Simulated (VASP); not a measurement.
# SrCd (Pm-3m) in VASP: single point with r2SCAN

Aim: the single point of SrCd with r2SCAN.

Everything below comes from runs of VASP 6.6.1. Logs are shortened: lines on timing, memory, paths and dates and some standing lists are left out, and cuts for length are marked.

**1. The cell of the first run**

Symmetry: Pm-3m, No. 221, cubic system. Conventional cell: a = 4.041 Å, b = 4.041 Å, c = 4.041 Å, α = 90.00°, β = 90.00°, γ = 90.00°. Sr (site symmetry m-3m) has 8 Cd at 3.50 Å and 6 Sr at 4.04 Å within 4.6 Å. Within 4.6 Å of Cd (site symmetry m-3m) lie 8 Sr at 3.50 Å and 6 Cd at 4.04 Å.

**2. Single point, r2SCAN**

POSCAR

```
SrCd
1.0
    4.0411480735      0.0000000000      0.0000000000
    0.0000000000      4.0411480735      0.0000000000
    0.0000000000      0.0000000000      4.0411480735
Sr Cd
1 1
Direct
    0.5000000000      0.5000000000      0.5000000000
    0.0000000000      0.0000000000      0.0000000000
```

INCAR.step1

```
SYSTEM = SrCd
PREC = Accurate
ENCUT = 520
ISMEAR = 0
SIGMA = 0.02
LREAL = .False.
LASPH = .True.
NELM = 100
NBANDS = 18
GGA = PE
ALGO = Normal
EDIFF = 1E-4
LWAVE = .True.
LCHARG = .False.
```

INCAR.step2

```
SYSTEM = SrCd
PREC = Accurate
ENCUT = 520
EDIFF = 1E-6
ISMEAR = 0
SIGMA = 0.02
LREAL = .False.
LASPH = .True.
NELM = 100
ALGO = Normal
ISIF = 2
LWAVE = .False.
LCHARG = .False.
METAGGA = R2SCAN
LMIXTAU = .True.
NBANDS = 18
ISTART = 1
```

KPOINTS

```
Automatic mesh
0
Gamma
  12 12 12
  0 0 0
```

Potentials or basis: VASP PAW PBE potentials, release 64 (Sr_sv, Cd).

Run with:

```sh
$ cat potpaw_PBE.64/Sr_sv/POTCAR potpaw_PBE.64/Cd/POTCAR > POTCAR
$ cp INCAR.step1 INCAR
$ mpirun -np 1 vasp_std > vasp.out
$ cp INCAR.step2 INCAR
$ mpirun -np 1 vasp_std > vasp.out
```

OUTCAR:

```text
SYSTEM = SrCd
   PREC = Accurate
   ENCUT = 520
   EDIFF = 1E-6
   ISMEAR = 0
   LREAL = .False.
   LASPH = .True.
   NELM = 100
   ISIF = 2
   METAGGA = R2SCAN
   ISTART = 1

 ion  position               nearest neighbor table
   1  0.500  0.500  0.500-   2 3.50   2 3.50   2 3.50   2 3.50   2 3.50   2 3.50   2 3.50   2 3.50

   2  0.000  0.000  0.000-   1 3.50   1 3.50   1 3.50   1 3.50   1 3.50   1 3.50   1 3.50   1 3.50

  LATTYP: Found a simple cubic cell.
 ALAT       =     4.0411480735

  Lattice vectors:

 A1 = (   4.0411480735,   0.0000000000,   0.0000000000)
 A2 = (   0.0000000000,   4.0411480735,   0.0000000000)
 A3 = (   0.0000000000,   0.0000000000,   4.0411480735)

Analysis of symmetry for initial positions (statically):
=====================================================================
 Subroutine PRICEL returns:
 Original cell was already a primitive cell.

 Routine SETGRP: Setting up the symmetry group for a
 simple cubic supercell.

 Subroutine GETGRP returns: Found 48 space group operations
 (whereof 48 operations were pure point group operations)
 out of a pool of 48 trial point group operations.

The static configuration has the point symmetry O_h .

Analysis of symmetry for dynamics (positions and initial velocities):
=====================================================================
 Subroutine PRICEL returns:
 Original cell was already a primitive cell.

 Routine SETGRP: Setting up the symmetry group for a
 simple cubic supercell.

 Subroutine GETGRP returns: Found 48 space group operations
 (whereof 48 operations were pure point group operations)
 out of a pool of 48 trial point group operations.

The dynamic configuration has the point symmetry O_h .

 Subroutine INISYM returns: Found 48 space group operations
 (whereof 48 operations are pure point group operations),
 and found     1 'primitive' translations

----------------------------------------------------------------------------------------

                                     Primitive cell

  volume of cell :      65.9955

  direct lattice vectors                    reciprocal lattice vectors
     4.041148073  0.000000000  0.000000000     0.247454432  0.000000000  0.000000000
     0.000000000  4.041148073  0.000000000     0.000000000  0.247454432  0.000000000
     0.000000000  0.000000000  4.041148073     0.000000000  0.000000000  0.247454432

  length of vectors
     4.041148073  4.041148073  4.041148073     0.247454432  0.247454432  0.247454432

  position of ions in fractional coordinates (direct lattice)
     0.500000000  0.500000000  0.500000000
     0.000000000  0.000000000  0.000000000

  ion indices of the primitive-cell ions
   primitive index   ion index
                 1           1
                 2           2

----------------------------------------------------------------------------------------

 KPOINTS: Automatic mesh

Automatic generation of k-mesh.
 Grid dimensions read from file:
 generate k-points for:   12   12   12

 Generating k-lattice:

  Cartesian coordinates                     Fractional coordinates (reciprocal lattice)
     0.020621203  0.000000000  0.000000000     0.083333333  0.000000000  0.000000000
     0.000000000  0.020621203  0.000000000     0.000000000  0.083333333  0.000000000
     0.000000000  0.000000000  0.020621203     0.000000000  0.000000000  0.083333333

  Length of vectors
     0.020621203  0.020621203  0.020621203

  Shift w.r.t. Gamma in fractional coordinates (k-lattice)
     0.000000000  0.000000000  0.000000000

 Subroutine IBZKPT returns following result:
 ===========================================

 Found     84 irreducible k-points:

 Following reciprocal coordinates:
            Coordinates               Weight
  0.000000  0.000000  0.000000      1.000000
  0.083333  0.000000  0.000000      6.000000
  0.166667  0.000000  0.000000      6.000000
  0.250000  0.000000  0.000000      6.000000
  0.333333  0.000000  0.000000      6.000000
  0.416667  0.000000  0.000000      6.000000
[... 16 lines left out ...]
  0.333333  0.333333  0.000000     12.000000
  0.416667  0.333333  0.000000     24.000000
 [... further k-points ...]
   k-points           NKPTS =     84   k-points in BZ     NKDIM =     84   number of bands    NBANDS=     18
   number of dos      NEDOS =    301   number of ions     NIONS =      2
   total plane-waves  NPLWV =  27000
   dimension x,y,z NGX =    30 NGY =   30 NGZ =   30
   dimension x,y,z NGXF=    60 NGYF=   60 NGZF=   60
   ions per type =               1   1
   NGX,Y,Z   is equivalent  to a cutoff of  12.34, 12.34, 12.34 a.u.
   NGXF,Y,Z  is equivalent  to a cutoff of  24.68, 24.68, 24.68 a.u.
 SYSTEM =  SrCd
   PREC   = accura    normal or accurate (medium, high low for compatibility)
   ISTART =      1    job   : 0-new  1-cont  2-samecut
   ICHARG =      0    charge: 1-file 2-atom 10-const
   ISPIN  =      1    spin polarized calculation?
   LNONCOLLINEAR =      F non collinear calculations
   LSORBIT =      F    spin-orbit coupling
   LASPH  =      T    aspherical Exc in radial PAW
   ENCUT  =  520.0 eV  38.22 Ry    6.18 a.u.   7.51  7.51  7.51*2*pi/ulx,y,z
   NELM   =    100;   NELMIN=  2; NELMDL=  0     # of ELM steps
   EDIFF  = 0.1E-05   stopping-criterion for ELM
   LREAL  =      F    real-space projection
   EDIFFG = 0.1E-04   stopping-criterion for IOM
   NSW    =      0    number of steps for IOM
   IBRION =     -1    ionic relax: 0-MD 1-quasi-New 2-CG
   NFREE  =      0    steps in history (QN), initial steepest desc. (CG)
   ISIF   =      2    stress and relaxation
   ISYM   =      2    0-nonsym 1-usesym 2-fastsym
   POTIM  = 0.5000    time-step for ionic-motion
   TEBEG  =    0.0;   TEEND  =   0.0 temperature during run
   PSTRESS=    0.0 pullay stress
   NELECT =      22.0000    total number of electrons
   NUPDOWN=      -1.0000    fix difference up-down
   EMIN   =  10.00;   EMAX   =-10.00  energy-range for DOS
   EFERMI =   0.00;   METHOD = LEGACY
   ISMEAR =     0;   SIGMA  =   0.02  broadening in eV -4-tet -1-fermi 0-gaus
   EFERMI_NEDOS =   21; number of points for ismear=-14 and -15
   IALGO  =     38    algorithm
   IMIX   =      4    mixing-type and parameters
     AMIX     =   0.40;   BMIX     =  1.00
     AMIX_MAG =   1.60;   BMIX_MAG =  1.00
  volume/ion in A,a.u.               =      33.00       222.68
  Fermi-wavevector in a.u.,A,eV,Ry     =   1.135127  2.145078 17.531275  1.288512
  Thomas-Fermi vector in A             =   2.271831
   LORBIT       =      0    0 simple, 1 ext, 2 COOP (PROOUT), +10 PAW based schemes
   METAGGA = R2SCAN    functional components
   LHFCALC =     F    Hartree Fock is set to
   AEXX    =    0.0000 exact exchange contribution
   IVDW    =     0    specifies the selected vdW correction
   LEPSILON=     F    determine dielectric tensor
   LRPA    =     F    only Hartree local field effects (RPA)
 non-spin polarized calculation
 Gauss-broadening in eV      SIGMA  =   0.02
  energy-cutoff  :      520.00
  volume of cell :       66.00
 maximum number of plane-waves:      1800
   NGX = 15   NGY = 15   NGZ = 15

 number of electron      21.9999991 magnetization

 Free energy of the ion-electron system (eV)
  ---------------------------------------------------
  ext. energy  EPLUGINS =         0.00000000
  ---------------------------------------------------
  free energy    TOTEN  =       -35.89573784 eV

  energy without entropy =      -35.89527949  energy(sigma->0) =      -35.89550867

 E-fermi :   2.1804     XC(G=0):  -9.5983

 val. band max:        2.1730469333   @ k =   0.2500   0.0833   0.0000
 cond. band min:       2.2013325041   @ k =   0.5000   0.4167   0.0000
 fundamental gap:      0.0282855708
 Fermi energy:         2.1804375173

 k-point     1 :       0.0000    0.0000    0.0000
  band No.  band energies     occupation
      1     -35.1474      2.00000
      2     -16.4692      2.00000
      3     -16.4692      2.00000
      4     -16.4692      2.00000
      5      -6.8500      2.00000
      6      -6.8500      2.00000
[... 10 lines left out ...]
     17       7.6747      0.00000
     18       7.6747      0.00000

 k-point     2 :       0.0833    0.0000    0.0000
  band No.  band energies     occupation
      1     -35.1467      2.00000
      2     -16.4832      2.00000
      3     -16.4682      2.00000
      4     -16.4682      2.00000
      5      -6.8483      2.00000
      6      -6.8384      2.00000
[... 10 lines left out ...]
     17       7.9561      0.00000
     18       7.9561      0.00000

 k-point     3 :       0.1667    0.0000    0.0000
  band No.  band energies     occupation
      1     -35.1448      2.00000
      2     -16.5211      2.00000
      3     -16.4653      2.00000
      4     -16.4653      2.00000
      5      -6.8435      2.00000
      6      -6.8067      2.00000
[... 10 lines left out ...]
     17       8.5448      0.00000
     18       8.5448      0.00000

 k-point     4 :       0.2500    0.0000    0.0000
  band No.  band energies     occupation
      1     -35.1421      2.00000
      2     -16.5722      2.00000
      3     -16.4613      2.00000
      4     -16.4613      2.00000
      5      -6.8370      2.00000
      6      -6.7637      2.00000
[... 10 lines left out ...]
     17       9.2519      0.00000
     18       9.2519      0.00000

 k-point     5 :       0.3333    0.0000    0.0000
  band No.  band energies     occupation
      1     -35.1395      2.00000
      2     -16.6225      2.00000
      3     -16.4574      2.00000
      4     -16.4574      2.00000
      5      -6.8305      2.00000
      6      -6.7250      2.00000
[... 10 lines left out ...]
     17      10.0155      0.00000
     18      10.0413      0.00000

 k-point     6 :       0.4167    0.0000    0.0000
  band No.  band energies     occupation
      1     -35.1375      2.00000
      2     -16.6590      2.00000
      3     -16.4545      2.00000
      4     -16.4545      2.00000
      5      -6.8258      2.00000
      6      -6.7314      2.00000
[... 10 lines left out ...]
     17       9.5500      0.00000
     18      10.9411      0.00000

 k-point     7 :       0.5000    0.0000    0.0000
  band No.  band energies     occupation
      1     -35.1368      2.00000
      2     -16.6722      2.00000
      3     -16.4534      2.00000
      4     -16.4534      2.00000
      5      -6.8240      2.00000
      6      -6.7337      2.00000
[... 10 lines left out ...]
     17       9.3956      0.00000
     18      10.5162      0.00000

 k-point     8 :       0.0833    0.0833    0.0000
  band No.  band energies     occupation
      1     -35.1460      2.00000
      2     -16.4835      2.00000
      3     -16.4806      2.00000
      4     -16.4671      2.00000
      5      -6.8418      2.00000
      6      -6.8316      2.00000
[... 10 lines left out ...]
     17       7.9539      0.00000
     18       8.2847      0.00000
[... 229 lines left out ...]
     17       8.0193      0.00000
     18      10.2775      0.00000

 k-point    20 :       0.3333    0.2500    0.0000
  band No.  band energies     occupation
      1     -35.1344      2.00000
      2     -16.6072      2.00000
      3     -16.5519      2.00000
      4     -16.4476      2.00000
      5      -6.7883      2.00000
      6      -6.7755      2.00000
[... 10 lines left out ...]
     17       8.2340      0.00000
     18      10.4381      0.00000

 k-point    21 :       0.4167    0.2500    0.0000
  band No.  band energies     occupation
      1     -35.1325      2.00000
      2     -16.6415      2.00000
      3     -16.5474      2.00000
      4     -16.4442      2.00000
      5      -6.7889      2.00000
      6      -6.7838      2.00000
[... 10 lines left out ...]
     17       8.6494      0.00000
     18       9.9332      0.00000

 k-point    22 :       0.5000    0.2500    0.0000
  band No.  band energies     occupation
      1     -35.1318      2.00000
      2     -16.6540      2.00000
      3     -16.5457      2.00000
      4     -16.4430      2.00000
      5      -6.7937      2.00000
      6      -6.7824      2.00000
[... 10 lines left out ...]
     17       9.2948      0.00000
     18       9.3284      0.00000

 k-point    23 :       0.3333    0.3333    0.0000
  band No.  band energies     occupation
      1     -35.1318      2.00000
      2     -16.6030      2.00000
      3     -16.5948      2.00000
      4     -16.4427      2.00000
      5      -6.7993      2.00000
      6      -6.7780      2.00000
[... 10 lines left out ...]
     17       8.2310      0.00000
     18       9.9598      0.00000

 k-point    24 :       0.4167    0.3333    0.0000
  band No.  band energies     occupation
      1     -35.1299      2.00000
      2     -16.6328      2.00000
      3     -16.5930      2.00000
      4     -16.4391      2.00000
      5      -6.8162      2.00000
      6      -6.7729      2.00000
[... 10 lines left out ...]
     17       8.5661      0.00000
     18       9.5050      0.00000

 [... further k-points ...]
[... 5 lines left out ...]
  --------------------------------------------------------------------------------------
  -------------------------------------------------------------------------------------
  Total        0.0193247      0.0193247      0.0193247      0.0000000      0.0000000     -0.0000000
  in kB        0.4691468      0.4691468      0.4691468      0.0000000      0.0000000     -0.0000000
  external PRESSURE =       0.4691468 kB  Pullay stress =       0.0000000 kB

 VOLUME and BASIS-vectors are now :
 -----------------------------------------------------------------------------
  energy-cutoff  :      520.00
  volume of cell :       66.00
      direct lattice vectors                 reciprocal lattice vectors
     4.041148073  0.000000000  0.000000000     0.247454432  0.000000000  0.000000000
     0.000000000  4.041148073  0.000000000     0.000000000  0.247454432  0.000000000
     0.000000000  0.000000000  4.041148073     0.000000000  0.000000000  0.247454432

 POSITION                                       TOTAL-FORCE (eV/Angst)
 -----------------------------------------------------------------------------------
      2.02057      2.02057      2.02057         0.000000      0.000000      0.000000
      0.00000      0.00000      0.00000         0.000000      0.000000      0.000000
 -----------------------------------------------------------------------------------
    total drift:                               -0.000000      0.000000     -0.000000

  FREE ENERGIE OF THE ION-ELECTRON SYSTEM (eV)
  ---------------------------------------------------
  free  energy   TOTEN  =       -35.8957378431 eV

  energy  without entropy=      -35.8952794914  energy(sigma->0) =      -35.89550867
```

It took 6 min on 1 thread of AMD EPYC 7R13, shared host; peak memory 0.22 GiB.

Results:

* Free energy: -35.8957 eV
* Pressure: 0.0 GPa
* Band gap on the k mesh: zero (band 11 reaches 3.76 eV, above the bottom of band 12 at 1.35 eV)

Levels at points of the mesh, in eV from the Fermi level:
```
           k point  band 8  band 9  band 10  band 11  band 12  band 13  band 14  band 15
(0.00, 0.00, 0.00)   -8.88   -8.88    -6.03     1.58     1.58     4.11     4.11     4.11
(0.50, 0.00, 0.00)   -8.87   -8.86    -3.85    -2.42     2.07     2.44     2.44     5.56
(0.50, 0.50, 0.00)   -8.94   -8.75    -3.25    -0.14    -0.14     1.42     4.11     4.11
(0.50, 0.50, 0.50)   -8.74   -8.74    -0.83    -0.83    -0.83    -0.78     4.87     4.87
```

Caveat: the PAW data sets were made with another functional, which shifts forces and pressure a little.
